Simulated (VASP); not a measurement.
# Sb (Antimony): structure and properties in VASP

How well does PBE reproduce what experiment finds for Sb (Antimony)? The cell is relaxed first, and properties follow on it. The steps: full relaxation (PBE), second relaxation, density, ELF and potential (PBE), band structure (PBE), density of states (PBE), zone-centre phonons (PBE) and optical spectrum (PBE). The start is a cell from a database of measured crystal structures.

Method: PBE; plane waves and PAW (Sb), in VASP 6.6.1.

**Measured values to reproduce.**

“Effect of pressure on the Raman modes of antimony” (2006, arxiv:cond-mat/0608676) quotes from earlier work for Sb, A7 (Sb-I) (quoted from earlier work, 4 K): lattice constant a (a, hexagonal cell) 4.3007 Å.

“Two-dimensional antimonene single crystals grown by van der Waals epitaxy” (2016, pmc:5116078) reports for Sb, rhombohedral beta-phase (grey arsenic type), by Raman spectroscopy, 532 nm excitation, Lorentz fit (bulk-thickness antimony): Raman mode (Eg, in-plane) 110.7 cm⁻¹; Raman mode (A1g, out-of-plane) 149.2 cm⁻¹.

## (1) The structure

Before any relaxation, the start is as follows. It takes space group R-3m (No. 166, trigonal). The conventional cell has a = 4.308 Å, b = 4.308 Å, c = 11.274 Å, α = 90.00°, β = 90.00°, γ = 120.00°. Sb has 3 Sb at 2.91 Å nearest.

Coordinates:

```xyz
2
Lattice="2.1542 1.2437 3.7580 -2.1542 1.2437 3.7580 0.0000 -2.4875 3.7580" Properties=species:S:1:pos:R:3 pbc="T T T"
Sb    0.0000    0.0000    2.6324
Sb    0.0000    0.0000    8.6416
```

## (2) Full relaxation (PBE)

The start need not lie at this functional's minimum. ISIF = 3 frees volume, shape and positions, and EDIFFG sets the threshold on forces and stress at which the search stops. PBE, the usual starting point, adds the gradient of the density.

INCAR

```
SYSTEM = Sb
PREC = Accurate
ENCUT = 400
EDIFF = 1E-06
NELM = 100
ISMEAR = 0
SIGMA = 0.05
LREAL = .FALSE.
ALGO = Normal
GGA = PE
NBANDS = 11
LORBIT = 11
LWAVE = .FALSE.
LCHARG = .FALSE.
KPAR = 2
IBRION = 2
NSW = 60
ISIF = 3
EDIFFG = -0.01
```

POSCAR

```
Sb
1.0
    2.1542000000      1.2437279499      3.7580000000
   -2.1542000000      1.2437279499      3.7580000000
    0.0000000000     -2.4874558998      3.7580000000
Sb
2
Direct
    0.2334900000      0.2334900000      0.2334900000
    0.7665100000      0.7665100000      0.7665100000
```

KPOINTS

```
Automatic mesh
0
Gamma
6 6 6
0 0 0
```

Potentials, in the order of the species: Sb (PBE family, release 64).

Command:

```sh
mpirun -np 2 vasp_std
```

Output:

```text
[banner, memory and clock lines left out]
running    2 mpi-ranks, on    1 nodes
 distrk:  each k-point on    1 cores,    2 groups
 distr:  one band on    1 cores,    1 groups

 POSCAR found type information on POSCAR Sb
 POSCAR found :  1 types and       2 ions
 LDA part: xc-table for (Slater+PW92), standard interpolation
 POSCAR, INCAR and KPOINTS ok, starting setup
 FFT: planning ... GRIDC
 FFT: planning ... GRID_SOFT
 FFT: planning ... GRID
 WAVECAR not read
 entering main loop
       N       E                     dE             d eps       ncg     rms          rms(c)
DAV:   1     0.289296784376E+02    0.28930E+02   -0.31314E+03   704   0.578E+02
DAV:   2    -0.681243340118E+01   -0.35742E+02   -0.34918E+02   887   0.103E+02
DAV:   3    -0.825867363601E+01   -0.14462E+01   -0.14405E+01   847   0.228E+01
DAV:   4    -0.826968778297E+01   -0.11014E-01   -0.11013E-01   806   0.251E+00
DAV:   5    -0.826982358711E+01   -0.13580E-03   -0.13580E-03   802   0.294E-01    0.303E+00
DAV:   6    -0.826797666342E+01    0.18469E-02   -0.23652E-03   800   0.351E-01    0.183E+00
DAV:   7    -0.826717867466E+01    0.79799E-03   -0.59345E-03   773   0.537E-01    0.765E-02
DAV:   8    -0.826730455711E+01   -0.12588E-03   -0.15399E-04   808   0.841E-02    0.189E-02
DAV:   9    -0.826732618726E+01   -0.21630E-04   -0.25212E-05   776   0.322E-02    0.439E-03
DAV:  10    -0.826732758053E+01   -0.13933E-05   -0.19552E-06   793   0.842E-03    0.102E-03
DAV:  11    -0.826732778953E+01   -0.20899E-06   -0.12358E-07   421   0.229E-03
   1 F= -.82673278E+01 E0= -.82669168E+01  d E =-.826733E+01
 curvature:   0.00 expect dE= 0.000E+00 dE for cont linesearch  0.000E+00
 trial: gam= 0.00000 g(F)=  0.113E-02 g(S)=  0.841E-01 ort = 0.000E+00 (trialstep = 0.100E+01)
 search vector abs. value=  0.852E-01
 bond charge predicted
       N       E                     dE             d eps       ncg     rms          rms(c)
DAV:   1    -0.836103161697E+01   -0.93704E-01   -0.21577E+00   722   0.649E+00    0.119E+00
DAV:   2    -0.830963325134E+01    0.51398E-01   -0.48499E-02   749   0.137E+00    0.733E-01
DAV:   3    -0.828237824015E+01    0.27255E-01   -0.55961E-02   713   0.105E+00    0.199E-01
DAV:   4    -0.828234637305E+01    0.31867E-04   -0.75771E-04   794   0.196E-01    0.177E-01
DAV:   5    -0.828225939394E+01    0.86979E-04   -0.12713E-04   745   0.684E-02    0.153E-02
DAV:   6    -0.828226054215E+01   -0.11482E-05   -0.12448E-05   809   0.226E-02    0.830E-03
DAV:   7    -0.828226060208E+01   -0.59922E-07   -0.16733E-06   649   0.789E-03
   2 F= -.82822606E+01 E0= -.82818687E+01  d E =-.149328E-01
[... from here on, the cycles between the ionic steps are left out ...]
   3 F= -.82922169E+01 E0= -.82918251E+01  d E =-.248891E-01
   4 F= -.82939919E+01 E0= -.82936001E+01  d E =-.177506E-02
   5 F= -.82956300E+01 E0= -.82952382E+01  d E =-.341312E-02
   6 F= -.82957182E+01 E0= -.82953264E+01  d E =-.350139E-02
   7 F= -.82960662E+01 E0= -.82956744E+01  d E =-.347913E-03
   8 F= -.82961852E+01 E0= -.82957934E+01  d E =-.466928E-03
   9 F= -.82961726E+01 E0= -.82957808E+01  d E =0.125979E-04
 trial-energy change:    0.000013  1 .order    0.000015   -0.000054    0.000084
 step:   0.6306(harm=  0.6306)  dis= 0.00022  next Energy=    -8.296196 (dE=-0.106E-04)
 bond charge predicted
       N       E                     dE             d eps       ncg     rms          rms(c)
DAV:   1    -0.829621766715E+01   -0.44965E-04   -0.78883E-04   740   0.137E-01    0.201E-02
DAV:   2    -0.829620550570E+01    0.12161E-04   -0.22279E-05   746   0.305E-02    0.123E-02
DAV:   3    -0.829619646699E+01    0.90387E-05   -0.15233E-05   719   0.175E-02    0.392E-03
DAV:   4    -0.829619650669E+01   -0.39705E-07   -0.20473E-07   400   0.327E-03
  10 F= -.82961965E+01 E0= -.82958047E+01  d E =-.113308E-04
 curvature:  -0.35 expect dE=-0.673E-07 dE for cont linesearch -0.545E-08
 trial: gam= 0.04830 g(F)=  0.370E-08 g(S)=  0.187E-06 ort =-0.761E-06 (trialstep = 0.142E+01)
 search vector abs. value=  0.204E-06
 reached required accuracy - stopping structural energy minimisation
```

Run time: 21 s. Hardware: 2 MPI ranks of Intel Xeon 6975P-C (Granite Rapids), shared host; peak memory 0.32 GiB; 39 s of CPU time.

Lines that name or quote the potential files are left out of all logs, and their timing lines are given in words.

From OUTCAR (step 2):

```text
ion  position               nearest neighbor table
   1  0.233  0.233  0.233-   2 2.91   2 2.91   2 2.91   2 3.35   2 3.35   2 3.35
   2  0.767  0.767  0.767-   1 2.91   1 2.91   1 2.91   1 3.35   1 3.35   1 3.35

  LATTYP: Found a trigonal (rhomboedric) cell.
 ALAT       =     4.5066618304
 COS(alpha) =     0.5430253624

 Subroutine GETGRP returns: Found 12 space group operations
 (whereof 12 operations were pure point group operations)

The static configuration has the point symmetry D_3d.

 Found     32 irreducible k-points:

   k-points           NKPTS =     32   k-points in BZ     NKDIM =     32   number of bands    NBANDS=     11

   dimension x,y,z NGX =    30 NGY =   30 NGZ =   30
   dimension x,y,z NGXF=    60 NGYF=   60 NGZF=   60

   ENCUT  =  400.0 eV  29.40 Ry    5.42 a.u.   7.35  7.35  7.35*2*pi/ulx,y,z

   NELECT =      10.0000    total number of electrons

 k-points in reciprocal lattice and weights: Automatic mesh
   0.00000000  0.00000000  0.00000000       0.005
   0.16666667 -0.00000000 -0.00000000       0.028
   0.33333333 -0.00000000 -0.00000000       0.028
   0.50000000 -0.00000000  0.00000000       0.014
   0.16666667  0.16666667 -0.00000000       0.028
   0.33333333  0.16666667  0.00000000       0.056
   0.50000000  0.16666667 -0.00000000       0.056
  -0.33333333  0.16666667  0.00000000       0.056
  -0.16666667  0.16666667  0.00000000       0.028
[...]
-0.33333333  0.50000000  0.33333333       0.028
   0.50000000  0.50000000  0.50000000       0.005

 average (electrostatic) potential at core
       1 -86.5472       2 -86.5472

 E-fermi :   6.5093

 k-point     1 :       0.0000    0.0000    0.0000
  band No.  band energies     occupation
      1      -5.7536      2.00000
      2       1.4591      2.00000
      3       4.6148      2.00000
      4       4.8656      2.00000
      5       4.8656      2.00000
      6       8.4305      0.00000
      7       9.1045      0.00000
      8       9.1045      0.00000
      9      11.7760      0.00000
     10      11.7760      0.00000
    ...

 k-point     2 :       0.1667   -0.0000   -0.0000
  band No.  band energies     occupation
      1      -5.4653      2.00000
      2       0.4807      2.00000
      3       4.6354      2.00000
      4       4.7821      2.00000
      5       5.1577      2.00000
      6       8.2209      0.00000
      7       8.4793      0.00000
      8       8.5676      0.00000
      9      11.1690      0.00000
     10      11.6644      0.00000
    ...

 k-point     3 :       0.3333   -0.0000   -0.0000
  band No.  band energies     occupation
      1      -4.6222      2.00000
      2      -1.3532      2.00000
      3       4.6427      2.00000
      4       4.6620      2.00000
      5       5.6864      2.00000
      6       7.1795      0.00000
      7       7.4018      0.00000
      8       7.6518      0.00000
      9      12.1524      0.00000
     10      12.9165      0.00000
    ...

  Total        0.0006504      0.0006504      0.0026241      0.0000000     -0.0000000      0.0000000
  in kB        0.0162388      0.0162388      0.0655148      0.0000000     -0.0000000      0.0000000
  external PRESSURE =       0.0326641 kB  Pullay stress =       0.0000000 kB

  energy-cutoff  :      400.00
  volume of cell :       64.17
      direct lattice vectors                 reciprocal lattice vectors
     2.188752720  1.263676972  3.867012793     0.228440607  0.131890246  0.086199180
    -2.188752720  1.263676972  3.867012793    -0.228440607  0.131890246  0.086199180
     0.000000000 -2.527353944  3.867012793     0.000000000 -0.263780492  0.086199180

 POSITION                                       TOTAL-FORCE (eV/Angst)
 -----------------------------------------------------------------------------------
      0.00000      0.00000      2.68856        -0.000000     -0.000000     -0.000196
      0.00000      0.00000      8.91248         0.000000      0.000000      0.000196
 -----------------------------------------------------------------------------------
    total drift:                               -0.000000     -0.000000      0.000000

  FREE ENERGIE OF THE ION-ELECTRON SYSTEM (eV)
  ---------------------------------------------------
  free  energy   TOTEN  =        -8.2961965067 eV

  energy  without entropy=       -8.2954129094  energy(sigma->0) =       -8.29580471

 reached required accuracy - stopping structural energy minimisation

 total charge
# of ion       s       p       d       tot
------------------------------------------
    1        1.218   1.129   0.031   2.378
    2        1.218   1.129   0.031   2.378
--------------------------------------------------
tot          2.437   2.259   0.062   4.757

[... 3 further parts left out ...]
```

CONTCAR:

```
Sb
   1.00000000000000
     2.1887527198090440    1.2636769719835461    3.8670127934839864
    -2.1887527198090440    1.2636769719835461    3.8670127934839864
     0.0000000000000000   -2.5273539439670922    3.8670127934839864
  Sb
     2
Direct
     0.2317512478021289    0.2317512478021289    0.2317512478021289
     0.7682487521978713    0.7682487521978713    0.7682487521978713
```

The k-mesh is coarse for a metal. The run keeps the 12 symmetry operations of its start, so it cannot find a distortion of lower symmetry.

Relaxation path:

| step | energy less that of the first step (eV) | largest force (eV/Å) | pressure (GPa) | volume (Å³) |
| --- | --- | --- | --- | --- |
| 1 | 0.0000 | 0.1082 | 2.85 | 60.41 |
| 2 | -0.0149 | 0.2966 | -1.48 | 65.24 |
| 3 | -0.0249 | 0.1491 | 0.05 | 63.29 |
| 4 | -0.0267 | 0.1020 | 0.04 | 63.50 |
| 5 | -0.0283 | 0.0133 | 0.02 | 63.88 |
| 6 | -0.0284 | 0.0125 | 0.03 | 63.99 |
| 7 | -0.0287 | 0.0035 | -0.01 | 64.11 |
| 8 | -0.0289 | 0.0062 | -0.05 | 64.23 |
| 9 | -0.0288 | 0.0089 | 0.08 | 64.09 |
| 10 | -0.0289 | 0.0002 | 0.00 | 64.17 |

```csv
"conventional cell, symmetrised",before,after,change
a (Å),4.308,4.378,+1.6 %
b (Å),4.308,4.378,+1.6 %
c (Å),11.274,11.601,+2.9 %
volume (Å³/atom),30.21,32.09,+6.2 %
```

The atoms that moved most (Å, as changes of fractional coordinates times the final cell):

| atom | dx | dy | dz | length |
| --- | --- | --- | --- | --- |
| Sb1 | 0.000 | 0.000 | -0.020 | 0.020 |
| Sb2 | 0.000 | 0.000 | 0.020 | 0.020 |

The relaxed structure:

```
Sb
1.0
     2.18875    1.26368    3.86701
    -2.18875    1.26368    3.86701
     0.00000   -2.52735    3.86701
Sb
2
Direct
  0.23175 0.23175 0.23175
  0.76825 0.76825 0.76825
```

This step gave:

```yaml
electrons: 10
bands: 11
irreducible_k_points: 32
symmetry_operations: 12
free_energy_toten: -8.296 eV
energy_at_zero_smearing: -8.296 eV
fermi_energy: 6.509 eV
pressure: 0.003266 GPa
metallic: yes
scf_cycles_over_all_ionic_steps: 57
```

It ends with forces under 0.001 eV/Å and a pressure of 0.00 GPa. The volume lies +6.2 % from that of the database's start.

## (3) Second relaxation

The basis stayed that of the start cell while the cell moved. A rerun from the cell reached resets it; the error of the finite cutoff stays.

INCAR is that of step 2.

POSCAR

```
Sb
1.0
    2.1887527198      1.2636769720      3.8670127935
   -2.1887527198      1.2636769720      3.8670127935
    0.0000000000     -2.5273539440      3.8670127935
Sb
2
Direct
    0.2317512478      0.2317512478      0.2317512478
    0.7682487522      0.7682487522      0.7682487522
```

KPOINTS is that of step 2.

Command:

```sh
mpirun -np 2 vasp_std
```

Output:

```text
[... set-up lines as in an earlier step ...]
 entering main loop
       N       E                     dE             d eps       ncg     rms          rms(c)
DAV:   1     0.268704200875E+02    0.26870E+02   -0.31133E+03   704   0.577E+02
DAV:   2    -0.681318897767E+01   -0.33684E+02   -0.32409E+02   940   0.998E+01
DAV:   3    -0.828492733958E+01   -0.14717E+01   -0.14660E+01   850   0.231E+01
DAV:   4    -0.829780056383E+01   -0.12873E-01   -0.12872E-01   788   0.269E+00
DAV:   5    -0.829797151121E+01   -0.17095E-03   -0.17095E-03   855   0.332E-01    0.281E+00
DAV:   6    -0.829690534789E+01    0.10662E-02   -0.23732E-03   782   0.357E-01    0.169E+00
DAV:   7    -0.829631988570E+01    0.58546E-03   -0.59329E-03   764   0.544E-01    0.835E-02
DAV:   8    -0.829645259959E+01   -0.13271E-03   -0.16009E-04   831   0.842E-02    0.215E-02
DAV:   9    -0.829647890930E+01   -0.26310E-04   -0.33153E-05   767   0.359E-02    0.471E-03
DAV:  10    -0.829647987685E+01   -0.96755E-06   -0.27352E-06   820   0.969E-03
   1 F= -.82964799E+01 E0= -.82960881E+01  d E =-.829648E+01
 curvature:   0.00 expect dE= 0.000E+00 dE for cont linesearch  0.000E+00
 trial: gam= 0.00000 g(F)=  0.917E-08 g(S)=  0.129E-05 ort = 0.000E+00 (trialstep = 0.100E+01)
 search vector abs. value=  0.130E-05
 reached required accuracy - stopping structural energy minimisation
```

Elapsed: 3.8 s, on 2 MPI ranks; peak memory 0.3 GiB; 6.7 s of CPU time.

OUTCAR, selected parts (step 3):

```text
  LATTYP: Found a trigonal (rhomboedric) cell.
 ALAT       =     4.6196651289
 COS(alpha) =     0.5510454243

The static configuration has the point symmetry D_3d.

 Found     32 irreducible k-points:

   ENCUT  =  400.0 eV  29.40 Ry    5.42 a.u.   7.53  7.53  7.53*2*pi/ulx,y,z

   NELECT =      10.0000    total number of electrons

 E-fermi :   6.5090

 k-point     1 :       0.0000    0.0000    0.0000
  band No.  band energies     occupation
      1      -5.7538      2.00000
      2       1.4588      2.00000
      3       4.6146      2.00000
      4       4.8654      2.00000
      5       4.8654      2.00000
      6       8.4303      0.00000
      7       9.1043      0.00000
      8       9.1043      0.00000
      9      11.7759      0.00000
     10      11.7759      0.00000
    ...

 k-point     2 :       0.1667    0.0000   -0.0000
  band No.  band energies     occupation
      1      -5.4655      2.00000
      2       0.4804      2.00000
      3       4.6351      2.00000
      4       4.7818      2.00000
      5       5.1574      2.00000
      6       8.2207      0.00000
      7       8.4791      0.00000
      8       8.5674      0.00000
      9      11.1686      0.00000
     10      11.6643      0.00000
    ...

  Total        0.0029823      0.0029823      0.0059798      0.0000000     -0.0000000      0.0000000
  in kB        0.0744561      0.0744561      0.1492920      0.0000000     -0.0000000      0.0000000
  external PRESSURE =       0.0994014 kB  Pullay stress =       0.0000000 kB

 POSITION                                       TOTAL-FORCE (eV/Angst)
 -----------------------------------------------------------------------------------
      0.00000      0.00000      2.68856         0.000000     -0.000000     -0.000308
      0.00000      0.00000      8.91248         0.000000      0.000000      0.000308
 -----------------------------------------------------------------------------------
    total drift:                                0.000000      0.000000      0.000000

  FREE ENERGIE OF THE ION-ELECTRON SYSTEM (eV)
  ---------------------------------------------------
  free  energy   TOTEN  =        -8.2964798769 eV

  energy  without entropy=       -8.2956962796  energy(sigma->0) =       -8.29608808

 total charge
# of ion       s       p       d       tot
------------------------------------------
    1        1.218   1.129   0.031   2.378
    2        1.218   1.129   0.031   2.378
--------------------------------------------------
tot          2.437   2.258   0.062   4.757

[... 5 parts as in an earlier step ...]

[... 7 further parts left out ...]
```

CONTCAR:

```
Sb
   1.00000000000000
     2.1887527198000001    1.2636769720000001    3.8670127934999998
    -2.1887527198000001    1.2636769720000001    3.8670127934999998
     0.0000000000000000   -2.5273539440000001    3.8670127934999998
  Sb
     2
Direct
     0.2317512477999983    0.2317512477999983    0.2317512477999983
     0.7682487522000017    0.7682487522000017    0.7682487522000017
```

Little changed from the start: no atom moved by 0.005 Å and no cell edge by 0.1 %.

This step gave:

- pressure: 0.009940 GPa
- SCF cycles over all ionic steps: 10

It ends with forces under 0.001 eV/Å and a pressure of 0.01 GPa. The volume moved by under 0.01 %: the run met its threshold at the first step.

(Part 1 of 4 ends here.)

[Lines on the potential files, build, host, timing and source positions are cut from VASP's logs without a mark.]

[Logs are printed without paths, hosts, clocks, repeated set-up lines and the standing remarks that a program may print on its own settings, such as how far it seeks lower states.]

[Hosts, paths, dates, database ids (printed as entryN), source tags and the programs' standing remarks are cut or masked in the printed files.]

[A measured line is paired with the nearest computed mode of its activity, which favours agreement.]

[In band tables of VASP the shares of atoms and orbitals are scaled to a sum of 1 inside the atoms' spheres.]
